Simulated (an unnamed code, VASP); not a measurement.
# Cross-check of ZrS2 between VASP and the unnamed code, part 2 of 3

One calculation is typed for both programs; each brings its own data sets and cutoff. How far apart do they land?

VASP 6.6.1 and the unnamed code.

So far. Step 2 (VASP: band structure, HSE06): The k-mesh is coarse for exact exchange; levels may shift by about 0.1 eV on a finer one. The PAW data sets were made with PBE, which is usual practice but a small mismatch for other functionals.

## Step 3: unnamed code: band structure, HSE06

Level of this step: the unnamed code beside VASP: Kohn-Sham DFT, plane waves, HSE06 (unnamed code).

The unnamed code runs on its default PAW (the set named soft_2) files.

The same cell, functional, mesh and smearing now go to the unnamed code, which takes its cutoff from its data sets.

The input, input.yaml:

```yaml
crystal:
  lattice:
    - [3.6614999931, 0.0, 0.0]
    - [-1.8307499965, 3.17095201, 0.0]
    - [0.0, 0.0, 5.827]
  atoms:
    - { symbol: Zr, position: [0.0, 0.0, 0.0] }
    - { symbol: S, position: [0.3333333333, 0.6666666667, 0.23790997] }
    - { symbol: S, position: [0.6666666667, 0.3333333333, 0.76209003] }
hamiltonian:
  xc: { exchange: pbe, correlation: pbe, exx: { coeff: 0.25, omega: 0.2 } }
  pseudopotentials: { kind: paw }
kpoints:
  mp_grid: { grid: [5, 5, 3] }
  band_path:
    path:
      - [0.0, 0.0, 0.0]
      - [0.11111, 0.0, 0.0]
      - [0.44444, 0.0, 0.0]
      - [0.38889, 0.22222, 0.0]
      - [0.18519, 0.18519, 0.0]
      - [0.0, 0.0, 0.11111]
      - [0.0, 0.0, 0.5]
      - [0.44444, 0.0, 0.5]
      - [0.5, 0.0, 0.5]
      - [0.38889, 0.22222, 0.5]
      - [0.18519, 0.18519, 0.5]
      - [0.5, 0.0, 0.38889]
      - [0.33333, 0.33333, 0.0]
      - [0.33333, 0.33333, 0.5]
    npoints: 1
scf:
  occupations: { method: gaussian, width: 0.03 }
  n_extra_bands: 7
output:
  forces: true
  stress: true
  eigenvalues: true
```

The run is started by

```console
dft run input.yaml --threads 4 --pin off --max-ram 9216MiB --backend cpu --events-out ev --progress --plain --runs-dir out
```

Numbers of over 12 decimals in the logs are rounded to 6 here.

What it wrote:

```text
Warning: output.stress: scf.convergence.dr2_threshold = 1e-7 eV (the SCF's general default) is looser than the 3e-10 eV advised for a printed stress (1e-10 eV for each atom of the cell: 3). What an SCF threshold leaves in a stress goes as its square root, and in the free energy as the threshold itself, and one threshold admits the most on a small cell: [figures from the program's tests cut] Set scf.convergence.dr2_threshold to 3e-10 eV or tighter. The threshold is an SCF's pass mark: one that does not reach it within its budget of iterations ends unconverged, or closes short of it on a stop that the run arms, and scf.convergence.dr2_threshold's page says what that costs each kind of run
Warning: output.stress: scf.exx.energy_threshold = 1e-6 eV is looser than the 3e-8 eV advised for a stress under a hybrid functional (1e-8 eV for each atom of the cell: 3). Every SCF of the exchange loop can meet its threshold on dr2 while the loop round them stops early: no threshold on dr2 bounds what that leaves in the stress. Set scf.exx.energy_threshold to 3e-8 eV or tighter. The threshold is the loop's pass mark: a loop that does not reach it within its budget of cycles ends unconverged, and scf.exx.energy_threshold's page has the law
scf.n_extra_bands = 7 over 12 filled bands (N_el = 24.0): the run solves 19 bands
Engine: dft, aarch64-unknown-linux-gnu
Pseudopotentials: kind: paw
Pseudopotential: Zr, paw, valence charge 12, recommended cutoff 420 eV (normal), Zr.paw
Pseudopotential: S, paw, valence charge 6, recommended cutoff 420 eV (normal), S.paw
Functional definition: unnamed
  parameter a_1 = 0.25
  parameter omega_1 = 0.2/angstrom
  exchange = pbe_x + (-a_1)*pbe_x_sr(omega_1) + a_1*exact_x_sr(omega_1)
  correlation = pbe_c
Crystal: 3 atoms, lattice volume = 67.654 Å³
Basis set: ecut = 420 eV, 1327 PW (Γ), exchange–correlation on 50×50×80 points (8 copies of the dense FFT grid, shifted against one another)
Bands: 19, of which v1, the nominal top of the filled ones, is band 12 counted from 1 (11 counted from 0)
Symmetry: 12 space group operations
Space group: P-3m1 (ITA 164), of the structure as read, at distance tolerance 4.1e-5 Å
k-points: 12 of 75
Non-local potential: Zr, projectors of the file, l = 0: 3, l = 1: 2, l = 2: 2, l = 3: 2
Non-local potential: S, projectors of the file, l = 0: 2, l = 1: 2, l = 2: 2
PAW form: soft (Blöchl's): semilocal exchange-correlation on the pseudo side does not see the compensation charge
PAW frozen core: Zr, regenerated for the run's functional, and the local potential with it (the file was generated under x = pbe(κ = 0.804, μ = 0.219515), c = pbe(β = 0.066725))
PAW frozen core: S, regenerated for the run's functional, and the local potential with it (the file was generated under x = pbe(κ = 0.804, μ = 0.219515), c = pbe(β = 0.066725))
PAW one-centre angular grid: Zr, 590 points (default); XC on 64 Gauss nodes
PAW one-centre angular grid: S, 110 points (default); XC on 64 Gauss nodes
Initial density: superposition of atomic densities (neutral atoms: chi_scale 0, normalization atom), corrected by the library's trained network
Initial wavefunctions: pseudopotential atomic-orbital guess
Functional: x = pbe(κ = 0.804, μ = 0.219515), c = pbe(β = 0.066725), warm-up for x = pbe(κ = 0.804, μ = 0.219515) + 0.25 (exact − pbe) at short range (hse, ω = 0.2 Å⁻¹), c = pbe(β = 0.066725)
SCF iter   1: F=—  HF=-5992.533294 eV  |F-HF|=—  |Δ(HF+E_count)|=         —  Δρ=1.59e-3  dr2=2.23e-3  ethr=1.77e-3  ⟨swp⟩=10.7  Hψ=1076  notcnv=0
preconditioner: auto → none  [insulator: Δε(μ)=1.144 eV  Ē_g=9.634 eV  σ=0.030 eV  W_gap=1.00  n_scr=22 (ndim 8)  ℏωp=18.1 eV  f_vac=0.020  D(μ)=0.00/eV (n_scr^D=0)]
SCF iter   2: F=—  HF=-5992.532741 eV  |F-HF|=—  |Δ(HF+E_count)|=   5.54e-4  Δρ=7.27e-4  dr2=7.89e-4  ethr=9.30e-6  ⟨swp⟩=4.2  Hψ=654  notcnv=0  defer=2
SCF iter   3: F=—  HF=-5992.532741 eV  |F-HF|=—  |Δ(HF+E_count)|=   5.13e-7  Δρ=4.81e-4  dr2=2.30e-4  ethr=3.29e-6  ⟨swp⟩=3.0  Hψ=430  notcnv=0
SCF iter   4: F=-5992.532846 eV  HF=-5992.532799 eV  |F-HF|=4.77e-5  |Δ(HF+E_count)|=   5.76e-5  Δρ=2.34e-4  dr2=2.70e-5  ethr=9.58e-7  ⟨swp⟩=2.0  Hψ=380  notcnv=0
SCF 1 stopped early in 4 iterations: F = -5992.532846 eV  dr2 = 2.70e-5
  greatest PAW one-centre occupation: 0.995 electrons in one spin orbital (limit 2), on the Zr atom at site 0 (counted from 0), in its partial waves of l = 0
Initial density: handed on by an earlier stage of this run
Initial wavefunctions: those handed on with the density
Functional: x = pbe(κ = 0.804, μ = 0.219515) + 0.25 (exact − pbe) at short range (hse, ω = 0.2 Å⁻¹), c = pbe(β = 0.066725)
Exchange kernel: α = 0.2500, screened, ω = 0.2000 Å⁻¹, Wigner–Seitz truncation, v(0) = 1122.4551 eV·Å³, q-mesh 5×5×3, nearest image of the exchange supercell L = 17.48 Å, pair-density grid 15×15×25, without the augmentation charges, whose exchange is taken in its separable form by FFT convolution over the k-point mesh (sized by the pseudopotential files, 24×24×40 at the most), smooth part of the exact exchange by density-matrix convolution
Frozen-core exchange: fock
SCF iter   1: F=—  HF=-5996.268550 eV  |F-HF|=—  |Δ(HF+E_count)|=         —  Δρ=8.70e-3  dr2=1.41e-1  ethr=1.13e-6  ⟨swp⟩=9.0  Hψ=1235  notcnv=0
preconditioner: auto → none  [insulator: Δε(μ)=2.152 eV  Ē_g=11.327 eV  σ=0.030 eV  W_gap=1.00  n_scr=22 (ndim 8)  ℏωp=18.1 eV  f_vac=0.020  D(μ)=0.00/eV (n_scr^D=0)]
SCF iter   2: F=—  HF=-5996.250008 eV  |F-HF|=—  |Δ(HF+E_count)|=   1.85e-2  Δρ=6.29e-3  dr2=9.17e-2  ethr=1.13e-6  ⟨swp⟩=5.0  Hψ=990  notcnv=0
SCF iter   3: F=—  HF=-5996.230998 eV  |F-HF|=—  |Δ(HF+E_count)|=   1.90e-2  Δρ=1.73e-3  dr2=3.25e-3  ethr=1.13e-6  ⟨swp⟩=5.0  Hψ=885  notcnv=0
SCF iter   4: F=—  HF=-5996.240781 eV  |F-HF|=—  |Δ(HF+E_count)|=   9.78e-3  Δρ=1.24e-3  dr2=1.29e-3  ethr=1.13e-6  ⟨swp⟩=4.0  Hψ=616  notcnv=0
SCF iter   5: F=—  HF=-5996.240430 eV  |F-HF|=—  |Δ(HF+E_count)|=   3.51e-4  Δρ=3.55e-4  dr2=6.05e-5  ethr=1.13e-6  ⟨swp⟩=3.0  Hψ=503  notcnv=0
SCF iter   6: F=—  HF=-5996.240585 eV  |F-HF|=—  |Δ(HF+E_count)|=   1.55e-4  Δρ=1.36e-4  dr2=1.13e-5  ethr=1.65e-7  ⟨swp⟩=3.5  Hψ=515  notcnv=0
iter 7 solved again at ethr=3.99e-10 eV; its pass at ethr=4.15e-8 eV (dr2=9.57e-8 eV) is discarded
SCF iter   7: F=-5996.240582 eV  HF=-5996.240582 eV  |F-HF|=6.93e-8  |Δ(HF+E_count)|=   2.98e-6  Δρ=1.17e-5  dr2=1.42e-6  ethr=3.99e-10  ⟨swp⟩=4.2  Hψ=1074  notcnv=0  defer=4
SCF 2 stopped early in 7 iterations: F = -5996.240582 eV  dr2 = 1.42e-6
  Residual-converged pass: ⟨swp⟩=3.0  Hψ=469  notcnv=0  max |occ|·‖R‖ = 6.4e-6 eV (tolerance 6.7e-6 eV)  dr2=1.42e-6  dr2_onsite=1.53e-9  max |Δocc| = 0.0e0
  greatest PAW one-centre occupation: 0.993 electrons in one spin orbital (limit 2), on the Zr atom at site 0 (counted from 0), in its partial waves of l = 0
hybrid outer 1: dexx = +1.153e-2 eV, tail = 9.50e-6 eV
Exchange kernel: α = 0.2500, screened, ω = 0.2000 Å⁻¹, Wigner–Seitz truncation, v(0) = 1122.4551 eV·Å³, q-mesh 5×5×3, nearest image of the exchange supercell L = 17.48 Å, pair-density grid 15×15×25, without the augmentation charges, whose exchange is taken in its separable form by FFT convolution over the k-point mesh (sized by the pseudopotential files, 24×24×40 at the most), smooth part of the exact exchange by density-matrix convolution
Frozen-core exchange: fock
SCF iter   1: F=—  HF=-5996.240493 eV  |F-HF|=—  |Δ(HF+E_count)|=         —  Δρ=3.26e-5  dr2=5.13e-7  ethr=1.98e-7  ⟨swp⟩=4.6  Hψ=548  notcnv=0
preconditioner: auto → none  [insulator: Δε(μ)=1.978 eV  Ē_g=11.194 eV  σ=0.030 eV  W_gap=1.00  n_scr=22 (ndim 8)  ℏωp=18.1 eV  f_vac=0.021  D(μ)=0.00/eV (n_scr^D=0)]
SCF iter   2: F=—  HF=-5996.240493 eV  |F-HF|=—  |Δ(HF+E_count)|=   6.18e-8  Δρ=1.38e-5  dr2=7.09e-8  ethr=1.61e-9  ⟨swp⟩=3.0  Hψ=468  notcnv=0
SCF iter   3: F=—  HF=-5996.240493 eV  |F-HF|=—  |Δ(HF+E_count)|=   1.45e-7  Δρ=3.36e-6  dr2=7.74e-9  ethr=1.99e-10  ⟨swp⟩=3.8  Hψ=505  notcnv=0  defer=2
SCF iter   4: F=-5996.240493 eV  HF=-5996.240493 eV  |F-HF|=1.30e-10  |Δ(HF+E_count)|=   1.41e-9  Δρ=4.90e-7  dr2=4.41e-10  ethr=2.39e-11  ⟨swp⟩=3.2  Hψ=497  notcnv=0  defer=1
SCF 3 converged in 4 iterations: F = -5996.240493 eV  dr2 = 4.41e-10
  Residual-converged pass: ⟨swp⟩=3.3  Hψ=520  notcnv=0  max |occ|·‖R‖ = 5.2e-7 eV (tolerance 5.4e-7 eV)  dr2=4.61e-10  dr2_onsite=4.02e-12  max |Δocc| = 0.0e0
hybrid outer 2: dexx = +1.944e-7 eV, tail = 3.58e-9 eV, Δε = 9.72e-4 eV (about 1.88e-5 eV left of the loop's levels), ΔF = 3.22e-3 eV/Å (tail 3.00e-4)
NSCF: frozen V_eff on 14 k-points
hybrid SCF converged: 2 outer / 11 inner (+4 warm-up), last move |dexx| = 1.94e-7 eV, tail = 3.58e-9 eV
Stability not checked: this state was not tested for a lower state beside it, because the functional holds exact exchange (a hybrid, or Hartree-Fock), whose exchange loop this test does not read (fock_operator; see scf.lower_state_search)
Free energy (F): -5996.240493 eV
Frozen-core exchange: fock
Harris-Foulkes:  -5996.240493 eV  (|F-HF|=1.30e-10)
Internal energy: -5996.240493 eV  (E = F + TS)
E sigma→0 (E₀):  -5996.240493 eV
Fermi energy:    7.605125 eV
--- Per-component energies (eV) ---
  E_band       = -203.791373
  E_kinetic    = 548.435364
  E_local      = -1327.634975  (includes V_loc(G=0)·N_el)
  E_nonlocal   = 133.003749
  E_hartree    = 467.680323
  E_xc         = -286.897134
  E_vxc        = -294.205799  (∫ρ·V_xc dr)
  E_exx        = -54.702133  (= α·E_x^exact, valence–valence)
  E_paw        = -4173.207762  (= ΣΔE_a)
  E_vpaw       = -89.346798  (= ΣTr[D̂ρ^β])
  E_aug_tail   = 0.000025  (compensation charges beyond the density's cutoff)
  E_ewald      = -1302.336973
  E_core_change = -0.580976  (= ΣΔE_core)
  E_smearing   = -0.000000  (= −TS)
  E_closure    = 0.000001  (closes the sum)
  Σ components = -5996.240493   (vs F -5996.240493, Δ=0.00e0)
--- Forces (eV/Å), atoms counted from 1 ---
  atom   1  Zr    -0.00000000    -0.00000000     0.00000000
  atom   2  S      0.00000000     0.00000000     0.57393936
  atom   3  S     -0.00000000    -0.00000000    -0.57393936
  max |Σ_I F_I| component: 9.25e-18 eV/Å
--- Stress (GPa, compression-positive) ---
        3.773081       0.000000       0.000000
        0.000000       3.773081      -0.000000
        0.000000      -0.000000       5.272244
  P = ⅓ Tr σ = 4.2728 GPa (42.728 kbar)
--- Band table (eV; the first three rows and the last of 12) ---
  k-point 0: bands = [... 8 lower, 3.1850, 6.4383, 6.4383, 6.6165, 9.0454, 9.0454, 10.2195, 12.8707, ... 3 higher]
  k-point 1: bands = [... 8 lower, 3.2133, 5.2933, 6.3392, 6.3392, 9.0155, 9.0155, 10.5088, 13.1795, ... 3 higher]
  k-point 2: bands = [... 8 lower, 3.4438, 4.4250, 5.6224, 6.4863, 9.0974, 10.0721, 10.6030, 12.3722, ... 3 higher]
  k-point 11: bands = [... 8 lower, 3.7403, 4.0686, 4.4750, 5.1503, 9.3950, 10.8201, 10.9330, 12.7508, ... 3 higher]
```

It took 46 s on 4 threads of Arm Neoverse V1, shared host; peak memory 1.1 GiB; 2.9 min of CPU time.

In the SCF lines HF is the Harris–Foulkes energy and dr2 the Hartree energy of the density residual, in eV; the loop may stop once dr2 is under the threshold and the program's other checks hold. Hψ counts applications of the Hamiltonian.

## Step 4: Differences

Known differences besides the PAW data sets themselves: exact exchange at q = 0 is treated differently, which shows on coarse meshes; VASP keeps PBE cores, the unnamed code makes them for the functional; the cutoff is 420 eV in the unnamed code and 350 eV in VASP; VASP takes a coarser grid for exact exchange (PRECFOCK = Fast). Total energies have different zeros and are not compared.

The two programs side by side:

| quantity | unnamed code | VASP | difference |
| --- | --- | --- | --- |
| gap over the path points (eV) | 1.836 | 1.832 | +0.003 |

Forces (eV/Å; atoms numbered as in POSCAR):

| atom | unnamed code x, y, z | VASP x, y, z |
| --- | --- | --- |
| Zr1 | 0.000, 0.000, 0.000 | 0.000, 0.000, 0.000 |
| S2 | 0.000, 0.000, 0.574 | 0.000, 0.000, 0.581 |
| S3 | 0.000, 0.000, -0.574 | 0.000, 0.000, -0.581 |

Levels at points of the path, from each program's valence-band top (eV; 4 filled, then empty):

| k (reciprocal lattice) | unnamed code | VASP |
| --- | --- | --- |
| 0.000 0.000 0.000 | -3.47 -0.22 -0.22 -0.04 2.39 2.39 3.56 | -3.47 -0.21 -0.21 -0.04 2.39 2.39 3.56 |
| 0.111 0.000 0.000 | -3.38 -1.05 -0.57 0.00 2.50 2.82 3.68 | -3.37 -1.04 -0.57 0.00 2.50 2.83 3.68 |
| 0.444 0.000 0.000 | -3.00 -2.81 -1.89 -1.55 2.03 4.29 4.58 | -2.99 -2.81 -1.89 -1.55 2.03 4.30 4.59 |
| 0.389 0.222 0.000 | -3.12 -2.47 -2.45 -1.71 2.92 4.22 4.24 | -3.12 -2.48 -2.46 -1.71 2.92 4.23 4.25 |
| 0.185 0.185 0.000 | -3.62 -2.76 -2.10 -0.76 2.85 3.55 4.58 | -3.62 -2.75 -2.10 -0.76 2.85 3.55 4.58 |
| 0.000 0.000 0.111 | -3.47 -0.25 -0.24 -0.24 2.38 2.38 3.63 | -3.46 -0.24 -0.23 -0.23 2.38 2.38 3.62 |
| 0.000 0.000 0.500 | -3.44 -1.92 -0.35 -0.35 2.35 2.35 3.90 | -3.43 -1.91 -0.35 -0.35 2.35 2.35 3.89 |
| 0.444 0.000 0.500 | -3.14 -2.46 -1.31 -0.95 1.86 4.29 4.55 | -3.14 -2.47 -1.31 -0.96 1.86 4.29 4.56 |
| 0.500 0.000 0.500 | -3.15 -2.55 -1.30 -0.92 1.84 4.30 4.59 | -3.15 -2.55 -1.29 -0.93 1.83 4.31 4.59 |
| 0.389 0.222 0.500 | -3.00 -2.61 -2.11 -1.54 2.83 4.08 4.24 | -2.99 -2.61 -2.12 -1.54 2.83 4.09 4.25 |

The forces differ by 3.5 meV/Å r.m.s., which is 1.3 % of the r.m.s. force of 0.27 eV/Å (both taken over all components). Among the levels compared (up to four filled and three empty ones at each point), filled levels agree within 10 meV and empty ones within 10 meV.

(Continued in part 3 of 3.)

[Lines on the potential files, build, host, timing and source positions are cut from VASP's logs without a mark.]

[Logs are printed without paths, hosts, clocks, repeated set-up lines and the standing remarks that a program may print on its own settings, such as how far it seeks lower states.]

[Hosts, paths, dates, database ids (printed as entryN), source tags and the programs' standing remarks are cut or masked in the printed files.]
